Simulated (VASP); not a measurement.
# TaCuN2 under changes of volume

One of the cells (12.433 Å³/atom); the others are scaled copies at fixed shape and fractional positions:

```xyz
4
Lattice="1.5719 0.9075 5.8104 -1.5719 0.9075 5.8104 0.0000 -1.8150 5.8104" Properties=species:S:1:pos:R:3 pbc="T T T"
Ta    0.0000    0.0000    8.7157
Cu    0.0000    0.0000    0.0000
N     0.0000    0.0000   15.5810
N     0.0000    0.0000    1.8503
```

```yaml
Program: VASP 6.6.1
Functional: r2SCAN
Potentials_or_basis: VASP PAW PBE potentials, release 64 (Ta_pv, Cu, N)
Cutoff: 520 eV
k_mesh: 8 × 8 × 8
Occupations: gaussian, width 0.02 eV
Spin: no spin polarisation
```

```csv
volume (Å³/atom),energy over the lowest point (meV/atom),pressure (GPa),gap on the mesh (eV),largest force (eV/Å)
11.936,?,?,?,?
12.184,3.90,4.9,0.75,0.162
12.433,0.00,-0.1,0.75,0.000
12.682,3.38,-4.6,0.76,0.152
12.930,13.33,-8.5,0.76,0.293
```

**Question.** What does the run at 11.936 Å³/atom give?

**Answer.** Energy over the lowest point 15.91 meV/atom; pressure 10.3 GPa; gap on the mesh 0.74 eV; largest force 0.336 eV/Å.

Worked out: A Birch-Murnaghan fit of order 2 (a polynomial in V^(-2/3)) to the other rows has its minimum at 12.44 Å³/atom with B0 = V·E''(V) = 234 GPa at fixed shape and positions, which overstates the stiffness. It gives 15.81 meV/atom at 11.936 Å³/atom, against the run's 15.91, and -dE/dV = 10.5 GPa, against 10.3. 

Energies are extrapolated to zero smearing.

Caveats: the PAW data sets were made with another functional, which shifts forces and pressure a little; spin-orbit coupling is left out, which moves the levels of the heavy elements.

A mesh can miss the band edges.

Time and hardware: 5 timed runs behind this (r2SCAN equation of state; inputs of 4 atoms) took 5.6 to 6.3 min of wall time each (median 6.1 min), on 2 MPI ranks of AMD EPYC 9R45 (Zen 5). Launch command: `mpirun -np 2 vasp_std > vasp.out`. The hosts were shared with other jobs.
